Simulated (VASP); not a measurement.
# Li2Se (Fm-3m) in VASP: single point with PBEsol+D3(BJ)

Aim: the single point of Li2Se with PBEsol+D3(BJ).

All numbers are computed with VASP 6.6.1; they aren't measurements. Logs are shortened: lines on timing, memory, paths and dates and some standing lists are left out, and cuts for length are marked.

## 1. The crystal as given

The structure is cubic, space group Fm-3m (No. 225). The conventional cell has a = 5.822 Å, b = 5.822 Å, c = 5.822 Å, α = 90.00°, β = 90.00°, γ = 90.00°. Li (site symmetry -43m) has 4 Se at 2.52 Å as nearest neighbours. Se (site symmetry m-3m) is surrounded by 8 Li at 2.52 Å.

## 2. Single point, PBEsol+D3(BJ)

Input file INCAR:

```
ALGO     = Normal         # electronic algorithm
EDIFF    = 1E-6           # SCF threshold, eV
ENCUT    = 520            # plane-wave cutoff, eV
GGA      = PS             # functional
ISIF     = 2              # what is computed and relaxed
ISMEAR   = 0              # smearing method
IVDW     = 12             # dispersion correction
LASPH    = T              # aspherical terms in the spheres
LCHARG   = T              # write CHGCAR
LELF     = T              # ELF
LREAL    = F              # projectors in reciprocal space
LVHAR    = T            
LWAVE    = F              # write WAVECAR
NBANDS   = 13             # bands
NELM     = 80             # most SCF steps
PREC     = Accurate       # precision mode
SIGMA    = 0.02           # smearing width, eV
```

Input file KPOINTS:

```
k-points
0
Gamma
  6 6 6
```

Input file POSCAR:

```
Li2Se
1.0
    0.0000000000      2.9110438960      2.9110438960
    2.9110438960      0.0000000000      2.9110438960
    2.9110438960      2.9110438960      0.0000000000
Li Se
2 1
Direct
    0.2500000000      0.2500000000      0.2500000000
    0.7500000000      0.7500000000      0.7500000000
    0.0000000000      0.0000000000      0.0000000000
```

Potentials or basis: VASP PAW PBE potentials, release 64 (Li_sv, Se).

On the command line:

```bash
cat potpaw_PBE.64/Li_sv/POTCAR potpaw_PBE.64/Se/POTCAR > POTCAR
mpirun -np 1 vasp_std > vasp.out
```

OUTCAR:

```text
EDIFF = 1E-6
   ENCUT = 520
   GGA = PS
   ISIF = 2
   ISMEAR = 0
   IVDW = 12
   LASPH = T
   LREAL = F
   NELM = 80
   PREC = Accurate
 IVDW          = 12

 ion  position               nearest neighbor table
   1  0.250  0.250  0.250-   3 2.52   3 2.52   3 2.52   3 2.52
   2  0.750  0.750  0.750-   3 2.52   3 2.52   3 2.52   3 2.52
   3  0.000  0.000  0.000-   2 2.52   2 2.52   2 2.52   1 2.52   2 2.52   1 2.52   1 2.52   1 2.52

  LATTYP: Found a face centered cubic cell.
 ALAT       =     5.8220877920

  Lattice vectors:

 A1 = (   0.0000000000,   2.9110438960,   2.9110438960)
 A2 = (   2.9110438960,   0.0000000000,   2.9110438960)
 A3 = (   2.9110438960,   2.9110438960,   0.0000000000)

Analysis of symmetry for initial positions (statically):
=====================================================================
 Subroutine PRICEL returns:
 Original cell was already a primitive cell.

 Routine SETGRP: Setting up the symmetry group for a
 face centered cubic supercell.

 Subroutine GETGRP returns: Found 48 space group operations
 (whereof 48 operations were pure point group operations)
 out of a pool of 48 trial point group operations.

The static configuration has the point symmetry O_h .

Analysis of symmetry for dynamics (positions and initial velocities):
=====================================================================
 Subroutine PRICEL returns:
 Original cell was already a primitive cell.

 Routine SETGRP: Setting up the symmetry group for a
 face centered cubic supercell.

 Subroutine GETGRP returns: Found 48 space group operations
 (whereof 48 operations were pure point group operations)
 out of a pool of 48 trial point group operations.

The dynamic configuration has the point symmetry O_h .

 Subroutine INISYM returns: Found 48 space group operations
 (whereof 48 operations are pure point group operations),
 and found     1 'primitive' translations

----------------------------------------------------------------------------------------

                                     Primitive cell

  volume of cell :      49.3374

  direct lattice vectors                    reciprocal lattice vectors
     0.000000000  2.911043896  2.911043896    -0.171759691  0.171759691  0.171759691
     2.911043896  0.000000000  2.911043896     0.171759691 -0.171759691  0.171759691
     2.911043896  2.911043896  0.000000000     0.171759691  0.171759691 -0.171759691

  length of vectors
     4.116837758  4.116837758  4.116837758     0.297496511  0.297496511  0.297496511

  position of ions in fractional coordinates (direct lattice)
     0.250000000  0.250000000  0.250000000
     0.750000000  0.750000000  0.750000000
     0.000000000  0.000000000  0.000000000

  ion indices of the primitive-cell ions
   primitive index   ion index
                 1           1
                 2           2
                 3           3

----------------------------------------------------------------------------------------

 KPOINTS: k-points

Automatic generation of k-mesh.
 Grid dimensions read from file:
 generate k-points for:    6    6    6

 Generating k-lattice:

  Cartesian coordinates                     Fractional coordinates (reciprocal lattice)
    -0.028626615  0.028626615  0.028626615     0.166666667  0.000000000  0.000000000
     0.028626615 -0.028626615  0.028626615     0.000000000  0.166666667  0.000000000
     0.028626615  0.028626615 -0.028626615     0.000000000  0.000000000  0.166666667

  Length of vectors
     0.049582752  0.049582752  0.049582752

  Shift w.r.t. Gamma in fractional coordinates (k-lattice)
     0.000000000  0.000000000  0.000000000

 Subroutine IBZKPT returns following result:
 ===========================================

 Found     16 irreducible k-points:

 Following reciprocal coordinates:
            Coordinates               Weight
  0.000000  0.000000  0.000000      1.000000
  0.166667  0.000000  0.000000      8.000000
  0.333333  0.000000  0.000000      8.000000
  0.500000  0.000000  0.000000      4.000000
  0.166667  0.166667  0.000000      6.000000
  0.333333  0.166667  0.000000     24.000000
[... 8 lines left out ...]
 -0.333333  0.333333  0.166667     24.000000
 -0.333333  0.500000  0.166667     12.000000
   k-points           NKPTS =     16   k-points in BZ     NKDIM =     16   number of bands    NBANDS=     13
   number of dos      NEDOS =    301   number of ions     NIONS =      3
   total plane-waves  NPLWV =  32768
   dimension x,y,z NGX =    32 NGY =   32 NGZ =   32
   dimension x,y,z NGXF=    64 NGYF=   64 NGZF=   64
   ions per type =               2   1
   NGX,Y,Z   is equivalent  to a cutoff of  12.92, 12.92, 12.92 a.u.
   NGXF,Y,Z  is equivalent  to a cutoff of  25.84, 25.84, 25.84 a.u.
 SYSTEM =  unknown system
   PREC   = accura    normal or accurate (medium, high low for compatibility)
   ISTART =      0    job   : 0-new  1-cont  2-samecut
   ICHARG =      2    charge: 1-file 2-atom 10-const
   ISPIN  =      1    spin polarized calculation?
   LNONCOLLINEAR =      F non collinear calculations
   LSORBIT =      F    spin-orbit coupling
   LASPH  =      T    aspherical Exc in radial PAW
   ENCUT  =  520.0 eV  38.22 Ry    6.18 a.u.   7.65  7.65  7.65*2*pi/ulx,y,z
   NELM   =     80;   NELMIN=  2; NELMDL= -5     # of ELM steps
   EDIFF  = 0.1E-05   stopping-criterion for ELM
   LREAL  =      F    real-space projection
   EDIFFG = 0.1E-04   stopping-criterion for IOM
   NSW    =      0    number of steps for IOM
   IBRION =     -1    ionic relax: 0-MD 1-quasi-New 2-CG
   NFREE  =      0    steps in history (QN), initial steepest desc. (CG)
   ISIF   =      2    stress and relaxation
   ISYM   =      2    0-nonsym 1-usesym 2-fastsym
   POTIM  = 0.5000    time-step for ionic-motion
   TEBEG  =    0.0;   TEEND  =   0.0 temperature during run
   PSTRESS=    0.0 pullay stress
   NELECT =      12.0000    total number of electrons
   NUPDOWN=      -1.0000    fix difference up-down
   EMIN   =  10.00;   EMAX   =-10.00  energy-range for DOS
   EFERMI =   0.00;   METHOD = LEGACY
   ISMEAR =     0;   SIGMA  =   0.02  broadening in eV -4-tet -1-fermi 0-gaus
   EFERMI_NEDOS =   21; number of points for ismear=-14 and -15
   IALGO  =     38    algorithm
   IMIX   =      4    mixing-type and parameters
     AMIX     =   0.40;   BMIX     =  1.00
     AMIX_MAG =   1.60;   BMIX_MAG =  1.00
  volume/ion in A,a.u.               =      16.45       110.98
  Fermi-wavevector in a.u.,A,eV,Ry     =   1.021903  1.931117 14.208380  1.044286
  Thomas-Fermi vector in A             =   2.155554
   LORBIT       =      0    0 simple, 1 ext, 2 COOP (PROOUT), +10 PAW based schemes
   GGA     = PS    functional components
   LHFCALC =     F    Hartree Fock is set to
   AEXX    =    0.0000 exact exchange contribution
   IVDW    =    12    specifies the selected vdW correction
   LEPSILON=     F    determine dielectric tensor
   LRPA    =     F    only Hartree local field effects (RPA)
 non-spin polarized calculation
 Gauss-broadening in eV      SIGMA  =   0.02
  energy-cutoff  :      520.00
  volume of cell :       49.34
 maximum number of plane-waves:      1363
 NGX is ok and might be reduce to    32
   NGX = 15   NGY = 15   NGZ = 15

 number of electron      11.9999999 magnetization

 Free energy of the ion-electron system (eV)
  ---------------------------------------------------
  ext. energy  EPLUGINS =         0.00000000
  ---------------------------------------------------
  free energy    TOTEN  =       -11.53233112 eV

  energy without entropy =      -11.53233112  energy(sigma->0) =      -11.53233112

 E-fermi :   1.6296     XC(G=0):  -8.7274

 val. band max:        1.4741965818   @ k =   0.0000   0.0000   0.0000
 cond. band min:       4.2173469895   @ k =   0.5000   0.5000   0.0000
 fundamental gap:      2.7431504076
 Fermi energy:         1.6296032478

 k-point     1 :       0.0000    0.0000    0.0000
  band No.  band energies     occupation
      1     -42.4242      2.00000
      2     -42.3866      2.00000
      3     -10.1950      2.00000
      4       1.4742      2.00000
      5       1.4742      2.00000
      6       1.4742      2.00000
      7       5.1204      0.00000
      8       7.0705      0.00000
      9       7.0705      0.00000
     10       7.0706      0.00000
     11      12.2973      0.00000
     12      12.2973      0.00000
     13      12.6361      0.00000

 k-point     2 :       0.1667    0.0000    0.0000
  band No.  band energies     occupation
      1     -42.4214      2.00000
      2     -42.3888      2.00000
      3     -10.0955      2.00000
      4       0.3213      2.00000
      5       1.2943      2.00000
      6       1.2943      2.00000
      7       5.8520      0.00000
      8       7.4685      0.00000
      9       7.4685      0.00000
     10       7.8590      0.00000
     11      10.7320      0.00000
     12      10.7320      0.00000
     13      12.9025      0.00000

 k-point     3 :       0.3333    0.0000    0.0000
  band No.  band energies     occupation
      1     -42.4141      2.00000
      2     -42.3953      2.00000
      3      -9.8767      2.00000
      4      -1.1889      2.00000
      5       0.9953      2.00000
      6       0.9953      2.00000
      7       6.5782      0.00000
      8       7.5908      0.00000
      9       7.5908      0.00000
     10       9.1880      0.00000
     11      11.2920      0.00000
     12      11.2920      0.00000
     13      13.8320      0.00000
[... 177 lines left out ...]
 k-point    15 :      -0.3333    0.3333    0.1667
  band No.  band energies     occupation
      1     -42.4043      2.00000
      2     -42.4043      2.00000
      3      -9.6505      2.00000
      4      -1.2359      2.00000
      5      -0.3448      2.00000
      6       0.0827      2.00000
      7       6.7152      0.00000
      8       7.6803      0.00000
      9      10.0368      0.00000
     10      10.4877      0.00000
     11      10.7217      0.00000
     12      12.8306      0.00000
     13      14.5842      0.00000

 k-point    16 :      -0.3333    0.5000    0.1667
  band No.  band energies     occupation
      1     -42.4073      2.00000
      2     -42.4011      2.00000
      3      -9.6166      2.00000
      4      -0.8566      2.00000
      5      -0.4878      2.00000
      6      -0.4318      2.00000
      7       5.6411      0.00000
      8       8.7737      0.00000
      9       9.2839      0.00000
     10      11.1354      0.00000
     11      12.7129      0.00000
     12      13.6854      0.00000
     13      13.8626      0.00000

------------------------ aborting loop because EDIFF is reached ----------------------------------------

 Edisp (eV)   -0.76606

 E8    (eV) :    -0.4889

  FORCE on cell =-STRESS in cart. coord.  units (eV):
  Direction    XX          YY          ZZ          XY          YZ          ZX
  --------------------------------------------------------------------------------------
  -------------------------------------------------------------------------------------
  Total       0.02298     0.02298     0.02298    -0.00000     0.00000    -0.00000
  in kB       0.74625     0.74625     0.74625    -0.00000     0.00000    -0.00000
  external pressure =        0.75 kB  Pullay stress =        0.00 kB

 VOLUME and BASIS-vectors are now :
 -----------------------------------------------------------------------------
  energy-cutoff  :      520.00
  volume of cell :       49.34
      direct lattice vectors                 reciprocal lattice vectors
     0.000000000  2.911043896  2.911043896    -0.171759691  0.171759691  0.171759691
     2.911043896  0.000000000  2.911043896     0.171759691 -0.171759691  0.171759691
     2.911043896  2.911043896  0.000000000     0.171759691  0.171759691 -0.171759691

 POSITION                                       TOTAL-FORCE (eV/Angst)
 -----------------------------------------------------------------------------------
      1.45552      1.45552      1.45552        -0.000000     -0.000000     -0.000000
      4.36657      4.36657      4.36657         0.000000      0.000000      0.000000
      0.00000      0.00000      0.00000        -0.000000     -0.000000     -0.000000
 -----------------------------------------------------------------------------------
    total drift:                                0.000000     -0.000000      0.000000

  FREE ENERGIE OF THE ION-ELECTRON SYSTEM (eV)
  ---------------------------------------------------
  free  energy   TOTEN  =       -12.2983897732 eV

  energy  without entropy=      -12.2983897732  energy(sigma->0) =      -12.29838977
```

Run time: 6.9 s. Hardware: 1 thread of Intel Xeon Platinum 8488C (Sapphire Rapids), shared host; peak memory 0.17 GiB.

Results:

```yaml
Free_energy: -12.2984 eV
Band_gap_on_the_k_mesh: 2.74 eV, indirect (least direct gap 3.65 eV)
Dispersion_energy_per_atom: -0.255 eV
```

Caveat: the cutoff is under 1.25 times the usual one of these potentials, so pressure, stress and relaxed cells hold a basis-set (Pulay) error; the PAW data sets were made with another functional, which shifts forces and pressure a little. A k mesh can miss the band edges.
